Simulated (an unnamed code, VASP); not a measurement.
# Be3N2 (Ia-3): VASP beside the unnamed code, part 2 of 2

Wanted: the spread between two codes on one cell, functional and k mesh. Of the first pair: The structure shown is the start of the unnamed-code relaxation below; VASP solves that cell, so the two are compared at the walk's first step.

VASP 6.6.1 and the unnamed code.

So far: The starting structure; the unnamed code: relaxation, r2SCAN.

### 3. VASP: single point, r2SCAN, start cell, pair 1

Level of this step: r2SCAN; plane waves and PAW (Be, N) (VASP).

The same cell, functional, mesh and smearing now go to VASP, with its own data sets.

Lines of VASP's logs that name or quote its potential files are left out.

The input, INCAR:

```
SYSTEM = Be3N2
PREC = Accurate
ENCUT = 580
EDIFF = 1E-06
NELM = 120
ISMEAR = -1
SIGMA = 0.01
LREAL = Auto
ALGO = Normal
METAGGA = R2SCAN
LASPH = .TRUE.
NBANDS = 92
LORBIT = 11
LWAVE = .FALSE.
LCHARG = .FALSE.
ISIF = 2
GGA_COMPAT = .FALSE.
EFERMI = MIDGAP
LMIXTAU = .TRUE.
KPAR = 4
```

The input, POSCAR:

```
Be3N2
1.0
   -4.0637530000      4.0637530000      4.0637530000
    4.0637530000     -4.0637530000      4.0637530000
    4.0637530000      4.0637530000     -4.0637530000
Be N
24 16
Direct
    0.5043952906      0.7647161688      0.5309325518
    0.2396789987      0.7662162600      0.7352835852
    0.9734626158      0.9690672022      0.7337834940
    0.9690672022      0.7337834940      0.9734626158
    0.5265371382      0.2603207553      0.9956044634
    0.5309325518      0.5043952906      0.7647161688
    0.7647161688      0.5309325518      0.5043952906
    0.7352835852      0.2396789987      0.7662162600
    0.2603207553      0.9956044634      0.5265371382
    0.7337834940      0.9734626158      0.9690672022
    0.9956044634      0.5265371382      0.2603207553
    0.7662162600      0.7352835852      0.2396789987
    0.4956044634      0.2352835852      0.4690672022
    0.7603207553      0.2337834940      0.2647161688
    0.0265371383      0.0309325518      0.2662162600
    0.0309325518      0.2662162600      0.0265371383
    0.4734626158      0.7396789987      0.0043952906
    0.4690672022      0.4956044634      0.2352835852
    0.2352835852      0.4690672022      0.4956044634
    0.2647161688      0.7603207553      0.2337834940
    0.7396789987      0.0043952906      0.4734626158
    0.2662162600      0.0265371383      0.0309325518
    0.0043952906      0.4734626158      0.7396789987
    0.2337834940      0.2647161688      0.7603207553
    0.2287563984      0.7499998770      0.9787563984
    0.9787563984      0.2287563984      0.7499998770
    0.2499998770      0.5212433556      0.2712433556
    0.5212433556      0.2712433556      0.2499998770
    0.7499998770      0.9787563984      0.2287563984
    0.2712433556      0.2499998770      0.5212433556
    0.7712433556      0.2499998770      0.0212433556
    0.0212433556      0.7712433556      0.2499998770
    0.7499998770      0.4787563984      0.7287563984
    0.4787563984      0.7287563984      0.7499998770
    0.2499998770      0.0212433556      0.7712433556
    0.7287563984      0.7499998770      0.4787563984
    0.4999998770      0.9999998770      0.4999998770
    0.9999998770      0.4999998770      0.4999998770
    0.9999998770      0.9999998770      0.9999998770
    0.4999998770      0.4999998770      0.9999998770
```

The input, KPOINTS:

```
Automatic mesh
0
Gamma
5 5 5
0 0 0
```

PAW data sets: Be and N (PBE family, release 64).

Started as:

```console
> mpirun -np 4 vasp_std
```

Numbers of over 12 decimals in the logs are rounded to 6 here.

Output:

```text
[banner, memory and clock lines left out]
running    4 mpi-ranks, on    1 nodes
[...]
|                                                                             |
|               ----> ADVICE to this user running VASP <----                  |
|                                                                             |
|     You enforced a specific xc type in the INCAR file but a different       |
|     [... a line on the potential file left out ...]
|     I HOPE YOU KNOW WHAT YOU ARE DOING!                                     |
|                                                                             |

 LDA part: xc-table for (None), standard interpolation
 POSCAR, INCAR and KPOINTS ok, starting setup
[...]
entering main loop
       N       E                     dE             d eps       ncg     rms          rms(c)
DAV:   1     0.530037530238E+03    0.53004E+03   -0.68435E+04  2024   0.147E+03
DAV:   2    -0.299351250613E+03   -0.82939E+03   -0.78600E+03  2612   0.339E+02
DAV:   3    -0.354418053821E+03   -0.55067E+02   -0.54535E+02  2608   0.876E+01
DAV:   4    -0.355632016602E+03   -0.12140E+01   -0.12102E+01  2584   0.146E+01
[...]
DAV:  27    -0.299730600919E+03    0.83293E-05   -0.10021E-05  2508   0.903E-03    0.209E-02
DAV:  28    -0.299730599301E+03    0.16174E-05   -0.35223E-06  1992   0.621E-03    0.760E-03
DAV:  29    -0.299730599076E+03    0.22579E-06   -0.34821E-07  1284   0.234E-03
   1 F= -.29973060E+03 E0= -.29973060E+03  d E =0.000000E+00
```

Parts of OUTCAR (step 3):

```text
  Total        0.3429121      0.3429121      0.3429121      0.0000000      0.0000000      0.0000000
  in kB        2.0466872      2.0466872      2.0466872      0.0000000      0.0000000      0.0000000
  external PRESSURE =       2.0466872 kB  Pullay stress =       0.0000000 kB

 POSITION                                       TOTAL-FORCE (eV/Angst)
 -----------------------------------------------------------------------------------
      3.21546      1.09970      2.99978         0.069226      0.081830      0.029773
      5.12773      0.84829      1.09970        -0.029773     -0.069226      0.081830
      2.96405      2.99978      4.91205        -0.081830      0.029773     -0.069226
      2.99978      4.91205      2.96405         0.029773     -0.069226     -0.081830
      2.96405      5.12773     -0.84829        -0.081830     -0.029773      0.069226
      2.99978      3.21546      1.09970         0.029773      0.069226      0.081830
      1.09970      2.99978      3.21546         0.081830      0.029773      0.069226
      1.09970      5.12773      0.84829         0.081830     -0.029773     -0.069226
      5.12773     -0.84829      2.96405        -0.029773      0.069226     -0.081830
      4.91205      2.96405      2.99978        -0.069226     -0.081830      0.029773
     -0.84829      2.96405      5.12773         0.069226     -0.081830     -0.029773
      0.84829      1.09970      5.12773        -0.069226      0.081830     -0.029773
      0.84829      2.96405      1.06398        -0.069226     -0.081830     -0.029773
     -1.06398      3.21546      2.96405         0.029773      0.069226     -0.081830
[...]
-----------------------------------------------------------------------------------
    total drift:                                0.002118      0.002294      0.001085

  FREE ENERGIE OF THE ION-ELECTRON SYSTEM (eV)
  ---------------------------------------------------
  free  energy   TOTEN  =      -299.7305990755 eV

  energy  without entropy=     -299.7305990755  energy(sigma->0) =     -299.73059908

[... 3 further parts left out ...]
[key lines of the parts left out:]
E-fermi :   7.7594
```

The run ends at a pressure of 0.20 GPa, with forces up to 0.11 eV/Å.

### 4. Side by side

Known differences besides the potentials themselves: VASP keeps PBE cores, the unnamed code makes them for the functional; the cutoff is 500 eV in the unnamed code and 580 eV in VASP (PREC = Accurate, projectors in real space). Total energies have different zeros and are not compared.

Forces on 7 of the 40 atoms, those with the largest forces and the largest differences (eV/Å; atoms numbered as in POSCAR):

```
atom        unnamed x, y, z           VASP x, y, z
 Be1    0.034, 0.045, 0.040    0.069, 0.082, 0.030
 Be2  -0.040, -0.034, 0.045  -0.030, -0.069, 0.082
 Be3  -0.045, 0.040, -0.034  -0.082, 0.030, -0.069
 Be4  0.040, -0.034, -0.045  0.030, -0.069, -0.082
 Be5  -0.045, -0.040, 0.034  -0.082, -0.030, 0.069
 Be6    0.040, 0.034, 0.045    0.030, 0.069, 0.082
 Be7    0.045, 0.040, 0.034    0.082, 0.030, 0.069
```

The forces differ by 28 meV/Å r.m.s., which is 54.5 % of the r.m.s. force of 0.051 eV/Å (both taken over all components).

### 5. The unnamed code: relaxation, r2SCAN

This run makes the geometry at which the two programs are then compared. The cell compared in this pair holds 267.12 Å³, against 268.44 Å³ for the pair before.

The structure compared here is the end of the unnamed-code relaxation.

This is the run of step 2 again, met here at its other cell.

### 6. VASP: single point, r2SCAN, relaxed cell, pair 2

The same cell, functional, mesh and smearing now go to VASP, with its own data sets.

Changes to INCAR since step 3:

```diff
@@ -2,3 +2,3 @@
 PREC = Accurate
-ENCUT = 580
+ENCUT = 660
 EDIFF = 1E-06
```

The input, POSCAR:

```
Be3N2
1.0
   -4.0570868067      4.0570868067      4.0570868067
    4.0570868067     -4.0570868067      4.0570868067
    4.0570868067      4.0570868067     -4.0570868067
Be N
24 16
Direct
    0.5057956034      0.7654020634      0.5316941428
    0.2403935400      0.7662920794      0.7345979366
    0.9741014606      0.9683058572      0.7337079206
    0.9683058572      0.7337079206      0.9741014606
    0.5258985394      0.2596064600      0.9942043966
    0.5316941428      0.5057956034      0.7654020634
    0.7654020634      0.5316941428      0.5057956034
    0.7345979366      0.2403935400      0.7662920794
    0.2596064600      0.9942043966      0.5258985394
    0.7337079206      0.9741014606      0.9683058572
    0.9942043966      0.5258985394      0.2596064600
    0.7662920794      0.7345979366      0.2403935400
    0.4942043966      0.2345979366      0.4683058572
    0.7596064600      0.2337079206      0.2654020634
    0.0258985394      0.0316941428      0.2662920794
    0.0316941428      0.2662920794      0.0258985394
    0.4741014606      0.7403935400      0.0057956034
    0.4683058572      0.4942043966      0.2345979366
    0.2345979366      0.4683058572      0.4942043966
    0.2654020634      0.7596064600      0.2337079206
    0.7403935400      0.0057956034      0.4741014606
    0.2662920794      0.0258985394      0.0316941428
    0.0057956034      0.4741014606      0.7403935400
    0.2337079206      0.2654020634      0.7596064600
    0.2290056957      0.7500000000      0.9790056957
    0.9790056957      0.2290056957      0.7500000000
    0.2500000000      0.5209943043      0.2709943043
    0.5209943043      0.2709943043      0.2500000000
    0.7500000000      0.9790056957      0.2290056957
    0.2709943043      0.2500000000      0.5209943043
    0.7709943043      0.2500000000      0.0209943043
    0.0209943043      0.7709943043      0.2500000000
    0.7500000000      0.4790056957      0.7290056957
    0.4790056957      0.7290056957      0.7500000000
    0.2500000000      0.0209943043      0.7709943043
    0.7290056957      0.7500000000      0.4790056957
    0.5000000000      0.0000000000      0.5000000000
    0.0000000000      0.5000000000      0.5000000000
    0.0000000000      0.0000000000      0.0000000000
    0.5000000000      0.5000000000      0.0000000000
```

KPOINTS is that of step 3.

Started as:

```console
> mpirun -np 4 vasp_std
```

Output:

```text
[banner, memory and clock lines left out]
running    4 mpi-ranks, on    1 nodes
[...]
[... a notice as in an earlier step ...]

 LDA part: xc-table for (None), standard interpolation
 POSCAR, INCAR and KPOINTS ok, starting setup
[...]
entering main loop
       N       E                     dE             d eps       ncg     rms          rms(c)
DAV:   1     0.612209795231E+03    0.61221E+03   -0.74271E+04  2024   0.164E+03
DAV:   2    -0.292575546835E+03   -0.90479E+03   -0.85329E+03  2668   0.384E+02
DAV:   3    -0.354186475028E+03   -0.61611E+02   -0.61025E+02  2592   0.956E+01
DAV:   4    -0.355660464687E+03   -0.14740E+01   -0.14687E+01  2608   0.170E+01
[...]
DAV:  20    -0.299733720423E+03   -0.22477E-03   -0.72454E-05  2272   0.443E-02    0.109E-01
DAV:  21    -0.299733714793E+03    0.56295E-05   -0.17307E-04  2528   0.474E-02    0.869E-02
DAV:  22    -0.299733714177E+03    0.61625E-06   -0.94825E-06  2288   0.174E-02
   1 F= -.29973371E+03 E0= -.29973371E+03  d E =0.000000E+00
```

OUTCAR, selected parts (step 6):

```text
  Total        1.7316894      1.7316894      1.7316894     -0.0000000     -0.0000000     -0.0000000
  in kB       10.3867023     10.3867023     10.3867023     -0.0000000     -0.0000000     -0.0000000
  external PRESSURE =      10.3867023 kB  Pullay stress =       0.0000000 kB

 POSITION                                       TOTAL-FORCE (eV/Angst)
 -----------------------------------------------------------------------------------
      3.21038      1.10388      3.00023         0.036161      0.039314     -0.007899
      5.11394      0.84671      1.10388         0.007899     -0.036161      0.039314
      2.95320      3.00023      4.90380        -0.039314     -0.007899     -0.036161
      3.00023      4.90380      2.95320        -0.007899     -0.036161     -0.039314
      2.95320      5.11394     -0.84671        -0.039314      0.007899      0.036161
      3.00023      3.21038      1.10388        -0.007899      0.036161      0.039314
      1.10388      3.00023      3.21038         0.039314     -0.007899      0.036161
      1.10388      5.11394      0.84671         0.039314      0.007899     -0.036161
      5.11394     -0.84671      2.95320         0.007899      0.036161     -0.039314
      4.90380      2.95320      3.00023        -0.036161     -0.039314     -0.007899
     -0.84671      2.95320      5.11394         0.036161     -0.039314      0.007899
      0.84671      1.10388      5.11394        -0.036161      0.039314      0.007899
      0.84671      2.95320      1.05686        -0.036161     -0.039314      0.007899
     -1.05686      3.21038      2.95320        -0.007899      0.036161     -0.039314
[...]
-----------------------------------------------------------------------------------
    total drift:                                0.000000      0.000000     -0.000000

  FREE ENERGIE OF THE ION-ELECTRON SYSTEM (eV)
  ---------------------------------------------------
  free  energy   TOTEN  =      -299.7337141770 eV

  energy  without entropy=     -299.7337141770  energy(sigma->0) =     -299.73371418

[... 1 part as in an earlier step ...]

[... 2 further parts left out ...]
[key lines of the parts left out:]
E-fermi :   7.8057
```

The run ends at a pressure of 1.04 GPa, with forces up to 0.054 eV/Å.

### 7. Differences

What differs besides the data sets and the points named for the pairs above, as far as they apply: the cutoff is 500 eV in the unnamed code and 660 eV in VASP (PREC = Accurate, projectors in real space); the unnamed code's pressure holds a Pulay correction, VASP's none. Total energies have different zeros and are not compared.

The two programs side by side:

```
              quantity  unnamed  VASP  difference
        pressure (GPa)    0.00   1.04       -1.04
gap on the k mesh (eV)   3.987  4.002      -0.015
```

Forces on 10 of the 40 atoms, those with the largest forces and the largest differences (eV/Å; atoms numbered as in POSCAR):

```
atom       unnamed x, y, z            VASP x, y, z
 Be1   0.003, 0.000, 0.000    0.036, 0.039, -0.008
 Be2  0.000, -0.003, 0.000    0.008, -0.036, 0.039
 Be3  0.000, 0.000, -0.003  -0.039, -0.008, -0.036
 Be4  0.000, -0.003, 0.000  -0.008, -0.036, -0.039
 Be5   0.000, 0.000, 0.003    -0.039, 0.008, 0.036
 Be6   0.000, 0.003, 0.000    -0.008, 0.036, 0.039
 Be7   0.000, 0.000, 0.003    0.039, -0.008, 0.036
 N26  0.000, 0.000, -0.002     0.000, 0.000, 0.052
 N31   0.000, 0.002, 0.000    0.000, -0.052, 0.000
 N32   0.000, 0.000, 0.002    0.000, 0.000, -0.052
```

The forces differ by 29 meV/Å r.m.s., where the r.m.s. force is 0.001 eV/Å in the unnamed code and 0.029 eV/Å in VASP: the atoms lie near their places of rest in the unnamed code, so a percentage would say little (all taken over all components). A gap on the mesh is an upper bound, since the band edges may lie between its points. VASP's last cycles still show a density residual of 9e-03, so its state may not be settled.

### 8. Summary of results

```yaml
r_m_s_force_difference_single_point_r2scan_start_cell_pair_1: 28 meV/Å
r_m_s_force_difference_single_point_r2scan_relaxed_cell_pair_2: 29 meV/Å
difference_in_pressure_single_point_r2scan_relaxed_cell_pair_2: -1.0 GPa
```

In words: The r.m.s. force difference is 29 meV/Å (single point, r2SCAN, relaxed cell, pair 2), beyond the 12 meV/Å picked in this series as the mark of a large difference. What causes the difference of the single point, r2SCAN, start cell, pair 1 pair stays open here. By the marks of this series, far apart in the single point, r2SCAN, relaxed cell, pair 2 pair: the r.m.s. force difference, 29 meV/Å and the difference in pressure, -1.0 GPa. What causes the difference of the single point, r2SCAN, relaxed cell, pair 2 pair stays open here. Such differences can come from data sets, numerical settings and the points named under the comparisons, not from the functional's error against experiment.

[Lines on the potential files, build, host, timing and source positions are cut from VASP's logs without a mark.]

[Logs are printed without paths, hosts, clocks, repeated set-up lines and the standing remarks that a program may print on its own settings, such as how far it seeks lower states.]

[Hosts, paths, dates, database ids (printed as entryN), source tags and the programs' standing remarks are cut or masked in the printed files.]

[VASP runs that did not converge can be left out without a line of their own.]
